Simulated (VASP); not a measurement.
# LuSb (Fm-3m) in VASP: notebook, part 2 of 2

VASP 6.6.1.

## Step 5: Single point, PBEsol

This run uses another cell than the first one, of 22.95 Å³/atom.

INCAR

```
SYSTEM = LuSb
PREC = Accurate
ENCUT = 520
EDIFF = 1E-6
ISMEAR = -1
SIGMA = 0.1
LREAL = .FALSE.
LASPH = .TRUE.
NELM = 60
ALGO = Normal
ISIF = 2
LWAVE = .FALSE.
LCHARG = .FALSE.
GGA = PS
NBANDS = 22
```

KPOINTS

```
regular mesh
0
G
  14 14 14
  0 0 0
```

POSCAR

```
LuSb
1.0
    0.0000000000      2.8417565481      2.8417565481
    2.8417565481      0.0000000000      2.8417565481
    2.8417565481      2.8417565481      0.0000000000
Lu Sb
1 1
Direct
    0.0000000000      0.0000000000      0.0000000000
    0.5000000000      0.5000000000      0.5000000000
```

Potentials or basis: VASP PAW PBE potentials, release 64 (Lu, Sb).

Launch:

```console
cat potpaw_PBE.64/Lu/POTCAR potpaw_PBE.64/Sb/POTCAR > POTCAR
mpirun -np 1 vasp_std > vasp.out
```

OUTCAR:

```text
SYSTEM = LuSb
   PREC = Accurate
   ENCUT = 520
   EDIFF = 1E-6
   ISMEAR = -1
   LREAL = .FALSE.
   LASPH = .TRUE.
   NELM = 60
   ISIF = 2
   GGA = PS

 ion  position               nearest neighbor table
   1  0.000  0.000  0.000-   2 2.84   2 2.84   2 2.84   2 2.84   2 2.84   2 2.84
   2  0.500  0.500  0.500-   1 2.84   1 2.84   1 2.84   1 2.84   1 2.84   1 2.84

  LATTYP: Found a face centered cubic cell.
 ALAT       =     5.6835130962

  Lattice vectors:

 A1 = (   0.0000000000,   2.8417565481,   2.8417565481)
 A2 = (   2.8417565481,   0.0000000000,   2.8417565481)
 A3 = (   2.8417565481,   2.8417565481,   0.0000000000)

Analysis of symmetry for initial positions (statically):
=====================================================================
 Subroutine PRICEL returns:
 Original cell was already a primitive cell.

 Routine SETGRP: Setting up the symmetry group for a
 face centered cubic supercell.

 Subroutine GETGRP returns: Found 48 space group operations
 (whereof 48 operations were pure point group operations)
 out of a pool of 48 trial point group operations.

The static configuration has the point symmetry O_h .

Analysis of symmetry for dynamics (positions and initial velocities):
=====================================================================
 Subroutine PRICEL returns:
 Original cell was already a primitive cell.

 Routine SETGRP: Setting up the symmetry group for a
 face centered cubic supercell.

 Subroutine GETGRP returns: Found 48 space group operations
 (whereof 48 operations were pure point group operations)
 out of a pool of 48 trial point group operations.

The dynamic configuration has the point symmetry O_h .

 Subroutine INISYM returns: Found 48 space group operations
 (whereof 48 operations are pure point group operations),
 and found     1 'primitive' translations

----------------------------------------------------------------------------------------
[... 103 lines left out ...]
   PSTRESS=    0.0 pullay stress
   NELECT =      30.0000    total number of electrons
   NUPDOWN=      -1.0000    fix difference up-down
   EMIN   =  10.00;   EMAX   =-10.00  energy-range for DOS
   EFERMI =   0.00;   METHOD = LEGACY
   ISMEAR =    -1;   SIGMA  =   0.10  broadening in eV -4-tet -1-fermi 0-gaus
   EFERMI_NEDOS =   21; number of points for ismear=-14 and -15
   IALGO  =     38    algorithm
   IMIX   =      4    mixing-type and parameters
     AMIX     =   0.40;   BMIX     =  1.00
     AMIX_MAG =   1.60;   BMIX_MAG =  1.00
  volume/ion in A,a.u.               =      22.95       154.87
  Fermi-wavevector in a.u.,A,eV,Ry     =   1.420752  2.684833 27.463866  2.018537
  Thomas-Fermi vector in A             =   2.541634
   LORBIT       =      0    0 simple, 1 ext, 2 COOP (PROOUT), +10 PAW based schemes
   GGA     = PS    functional components
   LHFCALC =     F    Hartree Fock is set to
   AEXX    =    0.0000 exact exchange contribution
   IVDW    =     0    specifies the selected vdW correction
   LEPSILON=     F    determine dielectric tensor
   LRPA    =     F    only Hartree local field effects (RPA)
 non-spin polarized calculation
  energy-cutoff  :      520.00
  volume of cell :       45.90
 maximum number of plane-waves:      1259
 NGX is ok and might be reduce to    30
   NGX = 15   NGY = 15   NGZ = 15

 number of electron      30.0000007 magnetization

 Free energy of the ion-electron system (eV)
  ---------------------------------------------------
  ext. energy  EPLUGINS =         0.00000000
  ---------------------------------------------------
  free energy    TOTEN  =       -11.21062843 eV

  energy without entropy =      -11.19918129  energy(sigma->0) =      -11.20490486

 E-fermi :   6.3926     XC(G=0): -11.4013

 val. band max:        6.3782056714   @ k =   0.1429   0.1429   0.0000
 cond. band min:       6.3952420344   @ k =   0.3571   0.2857   0.0000
 fundamental gap:      0.0170363630
 Fermi energy:         6.3926197156

 k-point     1 :       0.0000    0.0000    0.0000
  band No.  band energies     occupation
      1     -49.5477      2.00000
      2     -20.2579      2.00000
      3     -20.2579      2.00000
      4     -20.2579      2.00000
      5      -4.9299      2.00000
      6       1.5701      2.00000
[... 589 lines left out ...]
     21      14.0179      0.00000
     22      15.7891      0.00000

 [... further k-points ...]
[... 5 lines left out ...]
  --------------------------------------------------------------------------------------
  -------------------------------------------------------------------------------------
  Total        4.3817278      4.3817278      4.3817278     -0.0000000     -0.0000000      0.0000000
  in kB      152.9555962    152.9555962    152.9555962     -0.0000000     -0.0000000      0.0000000
  external PRESSURE =     152.9555962 kB  Pullay stress =       0.0000000 kB

 VOLUME and BASIS-vectors are now :
 -----------------------------------------------------------------------------
  energy-cutoff  :      520.00
  volume of cell :       45.90
      direct lattice vectors                 reciprocal lattice vectors
     0.000000000  2.841756548  2.841756548    -0.175947514  0.175947514  0.175947514
     2.841756548  0.000000000  2.841756548     0.175947514 -0.175947514  0.175947514
     2.841756548  2.841756548  0.000000000     0.175947514  0.175947514 -0.175947514

 POSITION                                       TOTAL-FORCE (eV/Angst)
 -----------------------------------------------------------------------------------
      0.00000      0.00000      0.00000         0.000000      0.000000     -0.000000
      2.84176      2.84176      2.84176        -0.000000     -0.000000      0.000000
 -----------------------------------------------------------------------------------
    total drift:                               -0.000000      0.000000      0.000000

  FREE ENERGIE OF THE ION-ELECTRON SYSTEM (eV)
  ---------------------------------------------------
  free  energy   TOTEN  =       -11.2106284272 eV

  energy  without entropy=      -11.1991812884  energy(sigma->0) =      -11.20490486
```

Wall time 3.6 min (1 thread of Intel Xeon 8259CL, shared host); peak memory 0.26 GiB.

Results:

```
Free energy            : -11.2106 eV
Pressure               : 15.3 GPa
Band gap on the k mesh : zero (bands 15 and 16 overlap by 1.77 eV)
```

Levels at points of the mesh, in eV from the Fermi level:
| k point | band 12 | band 13 | band 14 | band 15 | band 16 | band 17 | band 18 | band 19 |
| --- | --- | --- | --- | --- | --- | --- | --- | --- |
| (0.00, 0.00, 0.00) | -4.73 | 1.11 | 1.11 | 1.11 | 1.46 | 1.46 | 1.46 | 2.19 |
| (0.50, 0.00, 0.00) | -4.73 | -4.71 | -2.17 | -2.17 | 3.70 | 3.70 | 3.71 | 3.93 |
| (0.50, 0.50, 0.00) | -4.74 | -3.63 | -1.02 | -0.65 | -0.65 | 2.65 | 3.41 | 4.75 |

Caveat: the cell stands under pressure; the PAW data sets were made with another functional, which shifts forces and pressure a little; spin-orbit coupling is left out, which moves the levels of the heavy elements.

## Step 6: Single point, PBEsol

This run uses another cell than the first one, of 23.98 Å³/atom.

INCAR

```
PREC     = Accurate       # precision mode
ENCUT    = 520            # plane-wave cutoff, eV
EDIFF    = 1E-7           # SCF threshold, eV
ISMEAR   = -1             # smearing method
SIGMA    = 0.1            # smearing width, eV
LREAL    = False          # projectors in reciprocal space
LASPH    = True           # aspherical terms in the spheres
NELM     = 80             # most SCF steps
ALGO     = Normal         # electronic algorithm
ISIF     = 2              # what is computed and relaxed
LWAVE    = False          # write WAVECAR
LCHARG   = False          # write CHGCAR
GGA      = PS             # functional
NBANDS   = 22             # bands
```

KPOINTS

```
Automatic mesh
0
Gamma
  14 14 14
```

POSCAR

```
LuSb
1.0
    0.0000000000      2.8837170295      2.8837170295
    2.8837170295      0.0000000000      2.8837170295
    2.8837170295      2.8837170295      0.0000000000
Lu Sb
1 1
Direct
    0.0000000000      0.0000000000      0.0000000000
    0.5000000000      0.5000000000      0.5000000000
```

Potentials or basis: VASP PAW PBE potentials, release 64 (Lu, Sb).

Launch:

```console
cat potpaw_PBE.64/Lu/POTCAR potpaw_PBE.64/Sb/POTCAR > POTCAR
mpirun -np 1 vasp_std > vasp.out
```

OUTCAR:

```text
PREC = Accurate
   ENCUT = 520
   EDIFF = 1E-7
   ISMEAR = -1
   LREAL = False
   LASPH = True
   NELM = 80
   ISIF = 2
   GGA = PS

 ion  position               nearest neighbor table
   1  0.000  0.000  0.000-   2 2.88   2 2.88   2 2.88   2 2.88   2 2.88   2 2.88
   2  0.500  0.500  0.500-   1 2.88   1 2.88   1 2.88   1 2.88   1 2.88   1 2.88

  LATTYP: Found a face centered cubic cell.
 ALAT       =     5.7674340590

  Lattice vectors:

 A1 = (   0.0000000000,   2.8837170295,   2.8837170295)
 A2 = (   2.8837170295,   0.0000000000,   2.8837170295)
[... 187 lines left out ...]
      4     -20.7435      2.00000
      5      -5.0899      2.00000
      6       1.1116      2.00000
[... 589 lines left out ...]
     21      13.3619      0.00000
     22      15.1777      0.00000

 [... further k-points ...]
[... 5 lines left out ...]
  --------------------------------------------------------------------------------------
  -------------------------------------------------------------------------------------
  Total        3.0761691      3.0761691      3.0761691     -0.0000000     -0.0000000      0.0000000
  in kB      102.7620736    102.7620736    102.7620736     -0.0000000     -0.0000000      0.0000000
  external PRESSURE =     102.7620736 kB  Pullay stress =       0.0000000 kB

 VOLUME and BASIS-vectors are now :
 -----------------------------------------------------------------------------
  energy-cutoff  :      520.00
  volume of cell :       47.96
      direct lattice vectors                 reciprocal lattice vectors
     0.000000000  2.883717030  2.883717030    -0.173387331  0.173387331  0.173387331
     2.883717030  0.000000000  2.883717030     0.173387331 -0.173387331  0.173387331
     2.883717030  2.883717030  0.000000000     0.173387331  0.173387331 -0.173387331

 POSITION                                       TOTAL-FORCE (eV/Angst)
 -----------------------------------------------------------------------------------
      0.00000      0.00000      0.00000         0.000000      0.000000      0.000000
      2.88372      2.88372      2.88372        -0.000000     -0.000000     -0.000000
 -----------------------------------------------------------------------------------
    total drift:                               -0.000000      0.000000      0.000000

  FREE ENERGIE OF THE ION-ELECTRON SYSTEM (eV)
  ---------------------------------------------------
  free  energy   TOTEN  =       -11.3750134789 eV

  energy  without entropy=      -11.3636242487  energy(sigma->0) =      -11.36931886
```

stdout:

```text
POSCAR found type information on POSCAR LuSb
 POSCAR found :  2 types and       2 ions
 scaLAPACK will be used
 -----------------------------------------------------------------------------
|                                                                             |
|                                                                             |
|     You enforced a specific xc type in the INCAR file but a different       |
|     I HOPE YOU KNOW WHAT YOU ARE DOING!                                     |
|                                                                             |
 -----------------------------------------------------------------------------

 LDA part: xc-table for (Slater+PW92), standard interpolation
 POSCAR, INCAR and KPOINTS ok, starting setup
 FFT: planning ... GRIDC
 FFT: planning ... GRID_SOFT
 FFT: planning ... GRID
 WAVECAR not read
 entering main loop
```

Run time: 4.2 min. Hardware: 1 thread of Intel Xeon 8259CL, shared host; peak memory 0.27 GiB.

What came out:

* Free energy: -11.3750 eV
* Pressure: 10.3 GPa
* Band gap on the k mesh: zero (bands 15 and 16 overlap by 1.86 eV)

Levels at points of the mesh, in eV from the Fermi level:
| k point | band 13 | band 14 | band 15 | band 16 | band 17 | band 18 |
| --- | --- | --- | --- | --- | --- | --- |
| (0.00, 0.00, 0.00) | 1.14 | 1.14 | 1.14 | 1.30 | 1.30 | 1.30 |
| (0.50, 0.00, 0.00) | -4.81 | -2.09 | -2.09 | 3.58 | 3.60 | 3.60 |
| (0.50, 0.50, 0.00) | -3.58 | -0.89 | -0.72 | -0.72 | 2.40 | 3.29 |

Caveat: the cell stands under pressure; the PAW data sets were made with another functional, which shifts forces and pressure a little; spin-orbit coupling is left out, which moves the levels of the heavy elements.

## Step 7: Overview

| task | cell | cutoff (eV) | gap on the mesh (eV) | pressure (GPa) |
| --- | --- | --- | --- | --- |
| relaxation of cell and atoms | relaxed to 2 GPa from a = 4.240 Å, angles 60.0°, 2 atoms | 600 | none | 2.0 |
| relaxation of cell and atoms | relaxed to 4 GPa from a = 4.240 Å, angles 60.0°, 2 atoms | 600 | none | 4.0 |
| relaxation of cell and atoms | relaxed to 7 GPa from a = 4.240 Å, angles 60.0°, 2 atoms | 600 | none | 7.0 |
| single point | a = 4.019 Å, angles 60.0°, 2 atoms | 520 | none | 15.3 |
| single point | a = 4.078 Å, angles 60.0°, 2 atoms | 520 | none | 10.3 |

Alike in all rows: level PBEsol; potentials or basis VASP PAW PBE potentials, release 64 (Lu, Sb); no spin polarisation; k mesh 14 × 14 × 14; smearing fermi-dirac 0.1 eV.

Caveats: the PAW data sets were made with another functional, which shifts forces and pressure a little; spin-orbit coupling is left out, which moves the levels of the heavy elements; the cell is relaxed towards a set pressure, so the run minimises the enthalpy, not the energy (at least some runs); the cell stands under pressure (at least some runs).

Absolute energies hang on the potentials; compare differences alone.

The gap in the log of VASP goes by the Fermi energy; the results here count the filled bands.